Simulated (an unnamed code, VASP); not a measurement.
# Cross-check of EuS between VASP and the unnamed code, part 2 of 2

Aim: how closely do two programs agree when they are given the same cell, functional and k mesh? The cell is taken from a series of VASP runs on this material, whose earlier steps may have relaxed, scaled or displaced it; both programs get it as it stands.

VASP 6.6.1 and the unnamed code.

So far: The structure; the unnamed code: relaxation of cell and atoms, LDA.

### Step 3. VASP: relaxation of cell and atoms, LDA

Level of this step: LDA, spin-polarised from a ferromagnetic start (one magnetic atom a cell); plane waves and PAW (Eu, S) (VASP).

The same cell, functional (in two slightly different forms), mesh and smearing now go to VASP, with its own data sets and cutoff.

Lines of VASP's logs that name or quote its potential files are left out.

Input file INCAR:

```
SYSTEM = EuS
PREC = Accurate
ENCUT = 450
EDIFF = 1E-06
NELM = 150
ISMEAR = 0
SIGMA = 0.03
LREAL = .FALSE.
ALGO = Normal
GGA = CA
NBANDS = 23
ISPIN = 2
MAGMOM = 7 0
LASPH = .TRUE.
LMAXMIX = 6
AMIX = 0.2
BMIX = 1E-04
AMIX_MAG = 0.8
BMIX_MAG = 1E-04
LORBIT = 11
LWAVE = .FALSE.
LCHARG = .FALSE.
KPAR = 4
IBRION = 2
NSW = 50
ISIF = 3
EDIFFG = -0.006
```

Input file POSCAR:

```
EuS
1.0
    0.0000000000      2.8284891901      2.8284891901
    2.8284891901      0.0000000000      2.8284891901
    2.8284891901      2.8284891901      0.0000000000
Eu S
1 1
Direct
    0.0000000000      0.0000000000      0.0000000000
    0.5000000000      0.5000000000      0.5000000000
```

Input file KPOINTS:

```
Automatic mesh
0
Gamma
6 6 6
0 0 0
```

PAW data sets: Eu and S (PBE family, release 64).

Launch:

```console
$ mpirun -np 4 vasp_std
```

Numbers of over 12 decimals in the logs are rounded to 6 here.

The program printed:

```text
[banner, memory and clock lines left out]
running    4 mpi-ranks, on    1 nodes
 distrk:  each k-point on    1 cores,    4 groups
 distr:  one band on    1 cores,    1 groups

 POSCAR found type information on POSCAR EuS
 POSCAR found :  2 types and       2 ions
|                                                                             |
|               ----> ADVICE to this user running VASP <----                  |
|                                                                             |
|     You enforced a specific xc type in the INCAR file but a different       |
|     [... a line on the potential file left out ...]
|     I HOPE YOU KNOW WHAT YOU ARE DOING!                                     |
|                                                                             |

 LDA part: xc-table for (Slater(with rela. corr.)+CA(PZ))
 , standard interpolation
 POSCAR, INCAR and KPOINTS ok, starting setup
 FFT: planning ... GRIDC
 FFT: planning ... GRID_SOFT
 FFT: planning ... GRID
 WAVECAR not read
 entering main loop
       N       E                     dE             d eps       ncg     rms          rms(c)
DAV:   1     0.122271368673E+03    0.12227E+03   -0.80030E+03  2133   0.386E+03
DAV:   2    -0.180652302731E+01   -0.12408E+03   -0.11095E+03  2059   0.360E+02
DAV:   3    -0.167060946064E+02   -0.14900E+02   -0.14614E+02  2096   0.899E+01
DAV:   4    -0.186570079092E+02   -0.19509E+01   -0.19284E+01  2832   0.201E+01
DAV:   5    -0.187183209050E+02   -0.61313E-01   -0.61256E-01  2190   0.495E+00    0.336E+01
DAV:   6    -0.207627354247E+02   -0.20444E+01   -0.11667E+00  2071   0.174E+01    0.223E+01
DAV:   7    -0.207525914940E+02    0.10144E-01   -0.88625E-01  2115   0.145E+01    0.158E+01
DAV:   8    -0.207438259161E+02    0.87656E-02   -0.19428E-01  2332   0.696E+00    0.127E+01
DAV:   9    -0.207730806606E+02   -0.29255E-01   -0.33807E-01  2221   0.804E+00    0.309E+00
DAV:  10    -0.207395624810E+02    0.33518E-01   -0.23185E-01  1872   0.726E+00    0.919E-01
DAV:  11    -0.207347634165E+02    0.47991E-02   -0.12106E-02  2685   0.144E+00    0.561E-01
DAV:  12    -0.207342876234E+02    0.47579E-03   -0.34403E-03  2568   0.727E-01    0.376E-01
DAV:  13    -0.207342452200E+02    0.42403E-04   -0.69321E-04  2859   0.329E-01    0.168E-01
DAV:  14    -0.207342553823E+02   -0.10162E-04   -0.96812E-05  2768   0.630E-02    0.914E-02
DAV:  15    -0.207342587728E+02   -0.33905E-05   -0.43512E-05  2236   0.972E-02    0.728E-02
DAV:  16    -0.207342652276E+02   -0.64548E-05   -0.23338E-05  2092   0.734E-02    0.577E-02
DAV:  17    -0.207342548489E+02    0.10379E-04   -0.55798E-05  2024   0.112E-01    0.273E-02
DAV:  18    -0.207342542487E+02    0.60021E-06   -0.74554E-06  2110   0.370E-02
   1 F= -.20734254E+02 E0= -.20733739E+02  d E =-.207343E+02  mag=     6.9168
[...]
2 F= -.20734317E+02 E0= -.20733800E+02  d E =-.625964E-04  mag=     6.9175
[...]
3 F= -.20734344E+02 E0= -.20733827E+02  d E =-.893254E-04  mag=     6.9167
 curvature:  -0.33 expect dE=-0.611E-04 dE for cont linesearch -0.611E-04
 ZBRENT: interpolating
 opt :   0.3541  next Energy=   -20.734376 (dE=-0.122E-03)
 bond charge predicted
       N       E                     dE             d eps       ncg     rms          rms(c)
DAV:   1    -0.207355319786E+02   -0.11876E-02   -0.10159E-02  1932   0.124E+00    0.454E-01
DAV:   2    -0.207343183023E+02    0.12137E-02   -0.87117E-03  1817   0.152E+00    0.229E-01
DAV:   3    -0.207343514306E+02   -0.33128E-04   -0.12517E-04  2574   0.126E-01    0.121E-01
DAV:   4    -0.207343345342E+02    0.16896E-04   -0.58798E-05  2606   0.104E-01    0.476E-02
DAV:   5    -0.207343257693E+02    0.87649E-05   -0.31013E-05  2379   0.324E-02    0.405E-02
DAV:   6    -0.207343242544E+02    0.15149E-05   -0.40296E-06  2307   0.143E-02    0.385E-02
DAV:   7    -0.207343240452E+02    0.20921E-06   -0.64596E-07  1095   0.769E-03
   4 F= -.20734324E+02 E0= -.20733808E+02  d E =-.697965E-04  mag=     6.9167
 curvature:  -0.18 expect dE=-0.410E-07 dE for cont linesearch -0.410E-07
 trial: gam=-0.02775 g(F)=  0.285E-60 g(S)=  0.232E-06 ort = 0.811E-05 (trialstep = 0.871E+00)
 search vector abs. value=  0.289E-09
 reached required accuracy - stopping structural energy minimisation
```

OUTCAR, selected parts (step 3):

```text
ion  position               nearest neighbor table
   1  0.000  0.000  0.000-   2 2.83   2 2.83   2 2.83   2 2.83   2 2.83   2 2.83
   2  0.500  0.500  0.500-   1 2.83   1 2.83   1 2.83   1 2.83   1 2.83   1 2.83

  LATTYP: Found a face centered cubic cell.
 ALAT       =     5.6569783802

 Subroutine GETGRP returns: Found 48 space group operations
 (whereof 48 operations were pure point group operations)

The static configuration has the point symmetry O_h .

 Found     16 irreducible k-points:

   k-points           NKPTS =     16   k-points in BZ     NKDIM =     16   number of bands    NBANDS=     23

   dimension x,y,z NGX =    28 NGY =   28 NGZ =   28
   dimension x,y,z NGXF=    56 NGYF=   56 NGZF=   56

   ENCUT  =  450.0 eV  33.07 Ry    5.75 a.u.   6.92  6.92  6.92*2*pi/ulx,y,z

   NELECT =      23.0000    total number of electrons

 k-points in reciprocal lattice and weights: Automatic mesh
   0.00000000  0.00000000  0.00000000       0.005
   0.16666667  0.00000000  0.00000000       0.037
   0.33333333  0.00000000  0.00000000       0.037
   0.50000000  0.00000000  0.00000000       0.019
   0.16666667  0.16666667  0.00000000       0.028
   0.33333333  0.16666667  0.00000000       0.111
   0.50000000  0.16666667  0.00000000       0.111
  -0.33333333  0.16666667  0.00000000       0.111
  -0.16666667  0.16666667  0.00000000       0.056
[...]
-0.33333333  0.33333333  0.16666667       0.111
  -0.33333333  0.50000000  0.16666667       0.056

 average (electrostatic) potential at core
       1 -37.6670       2 -86.8478

 E-fermi :   4.9631

 spin component 1
 k-point     1 :       0.0000    0.0000    0.0000
  band No.  band energies     occupation
    ...
      8       2.1364      1.00000
      9       4.4857      1.00000
     10       4.7087      1.00000
     11       4.7087      1.00000
     12       4.7087      1.00000
     13       5.1862      0.00000
     14       5.1862      0.00000
     15       5.1862      0.00000
     16       5.8411      0.00000
     17       5.8411      0.00000
    ...

 k-point     2 :       0.1667    0.0000    0.0000
  band No.  band energies     occupation
    ...
     11       4.6320      1.00000
     12       4.7102      1.00000
     13       4.8080      1.00000
     14       4.8512      1.00000
     15       4.8512      1.00000
     16       6.2626      0.00000
     17       6.4613      0.00000
     18       6.4613      0.00000
     19       8.0616      0.00000
     20       8.1370      0.00000
    ...

 k-point     3 :       0.3333    0.0000    0.0000
  band No.  band energies     occupation
    ...
     11       4.5490      1.00000
     12       4.6735      1.00000
     13       4.6735      1.00000
     14       4.7001      1.00000
     15       4.7133      1.00000
     16       7.0563      0.00000
     17       7.8591      0.00000
     18       7.8591      0.00000
     19       9.6969      0.00000
     20      10.5523      0.00000
    ...

 k-point     4 :       0.5000    0.0000    0.0000
  band No.  band energies     occupation
    ...
     11       4.5222      1.00000
     12       4.6359      1.00000
     13       4.6359      1.00000
     14       4.6943      1.00000
     15       4.7148      1.00000
     16       8.4347      0.00000
     17       8.6799      0.00000
     18       9.0213      0.00000
     19       9.0213      0.00000
     20      12.3257      0.00000
    ...

 k-point     5 :       0.1667    0.1667    0.0000
  band No.  band energies     occupation
    ...
      9       4.4041      1.00000
     10       4.6320      1.00000
     11       4.6320      1.00000
     12       4.6649      1.00000
     13       4.7499      1.00000
     14       4.9752      0.28309
     15       4.9752      0.28309
     16       5.2581      0.00000
     17       7.1721      0.00000
     18       7.2373      0.00000
    ...

 k-point     6 :       0.3333    0.1667    0.0000
  band No.  band energies     occupation
    ...
     11       4.5824      1.00000
     12       4.6488      1.00000
     13       4.6577      1.00000
     14       4.7328      1.00000
     15       4.8130      1.00000
     16       5.6525      0.00000
     17       8.2137      0.00000
     18       8.2263      0.00000
     19       8.8796      0.00000
     20       8.8895      0.00000
    ...

  Total       -0.0017894     -0.0017894     -0.0017894     -0.0000000      0.0000000     -0.0000000
  in kB       -0.0634501     -0.0634501     -0.0634501     -0.0000000      0.0000000     -0.0000000
  external PRESSURE =      -0.0634501 kB  Pullay stress =       0.0000000 kB

  energy-cutoff  :      450.00
  volume of cell :       45.19
      direct lattice vectors                 reciprocal lattice vectors
     0.000000000  2.826975917  2.826975917    -0.176867442  0.176867442  0.176867442
     2.826975917  0.000000000  2.826975917     0.176867442 -0.176867442  0.176867442
     2.826975917  2.826975917 -0.000000000     0.176867442  0.176867442 -0.176867442

 POSITION                                       TOTAL-FORCE (eV/Angst)
 -----------------------------------------------------------------------------------
      0.00000      0.00000      0.00000        -0.000000      0.000000     -0.000000
      2.82698      2.82698      2.82698         0.000000     -0.000000      0.000000
 -----------------------------------------------------------------------------------
    total drift:                               -0.000000      0.000000      0.000000

  FREE ENERGIE OF THE ION-ELECTRON SYSTEM (eV)
  ---------------------------------------------------
  free  energy   TOTEN  =       -20.7343240452 eV

  energy  without entropy=      -20.7332923039  energy(sigma->0) =      -20.73380817

 reached required accuracy - stopping structural energy minimisation

 total charge
# of ion       s       p       d       f       tot
--------------------------------------------------
    1        2.028   5.707   0.439   6.574  14.748
    2        1.311   2.437   0.000   0.000   3.747
--------------------------------------------------
tot          3.339   8.143   0.439   6.574  18.495

 magnetization (x)
# of ion       s       p       d       f       tot
--------------------------------------------------
    1       -0.009  -0.084   0.111   6.523   6.541
    2       -0.007  -0.055   0.000   0.000  -0.062
--------------------------------------------------
tot         -0.016  -0.139   0.111   6.523   6.479

[... 6 further parts left out ...]
```

The cell holds one magnetic atom, so no antiferromagnetic order fits into it. The k-mesh is coarse for a metal. Without U or exact exchange, f electrons of an open shell come out too delocalised. The PAW data sets were made with PBE, a small mismatch for LDA.

### Step 4. Comparison

Known differences besides the potentials themselves: the two LDA forms differ slightly; both relaxations stop at a tolerance, which leaves soft axes loose, and VASP keeps its plane-wave basis; the cutoff is 420 eV in the unnamed code and 450 eV in VASP; the unnamed code makes its cores anew for this functional, VASP keeps those of its PBE data sets; VASP's log shows a relativistic correction to its local exchange, the unnamed code's none; the unnamed code adds a Pulay correction to the stress that steers its cell, VASP none; site moments are counted in spheres of each program's own size. Total energies have different zeros and are not compared.

Both answers:

```
                                         quantity  unnamed  VASP  difference
                                      volume (Å³)   45.30  45.19     +0.25 %
edge a after relaxation, in the typed setting (Å)   4.001  3.998     +0.08 %
                                total moment (μB)    6.92   6.92        0.00
                               moment on Eu1 (μB)    6.63   6.54       +0.09
                                moment on S2 (μB)   -0.04  -0.06       +0.02
```

VASP's last cycles still show a density residual of 4e-03, so its state may not be settled. The walks stopped with 0.00 GPa left in the unnamed code and -0.01 GPa in VASP; each walk ends within a tolerance, so the volume difference is uncertain by about these residues over the bulk modulus, most in soft cells.

### Step 5. What came out

```
difference in volume (relaxation of cell and atoms, LDA) : 0.25 %
```

The difference in volume is 0.25 % (relaxation of cell and atoms, LDA), within the 1.2 % picked in this series as the mark of a large difference, as far as the stopping tolerances let one tell. How closely two codes agree says nothing of how well the functional describes the real material.

[Lines on the potential files, build, host, timing and source positions are cut from VASP's logs without a mark.]

[Logs are printed without paths, hosts, clocks, repeated set-up lines and the standing remarks that a program may print on its own settings, such as how far it seeks lower states.]

[Hosts, paths, dates, database ids (printed as entryN), source tags and the programs' standing remarks are cut or masked in the printed files.]
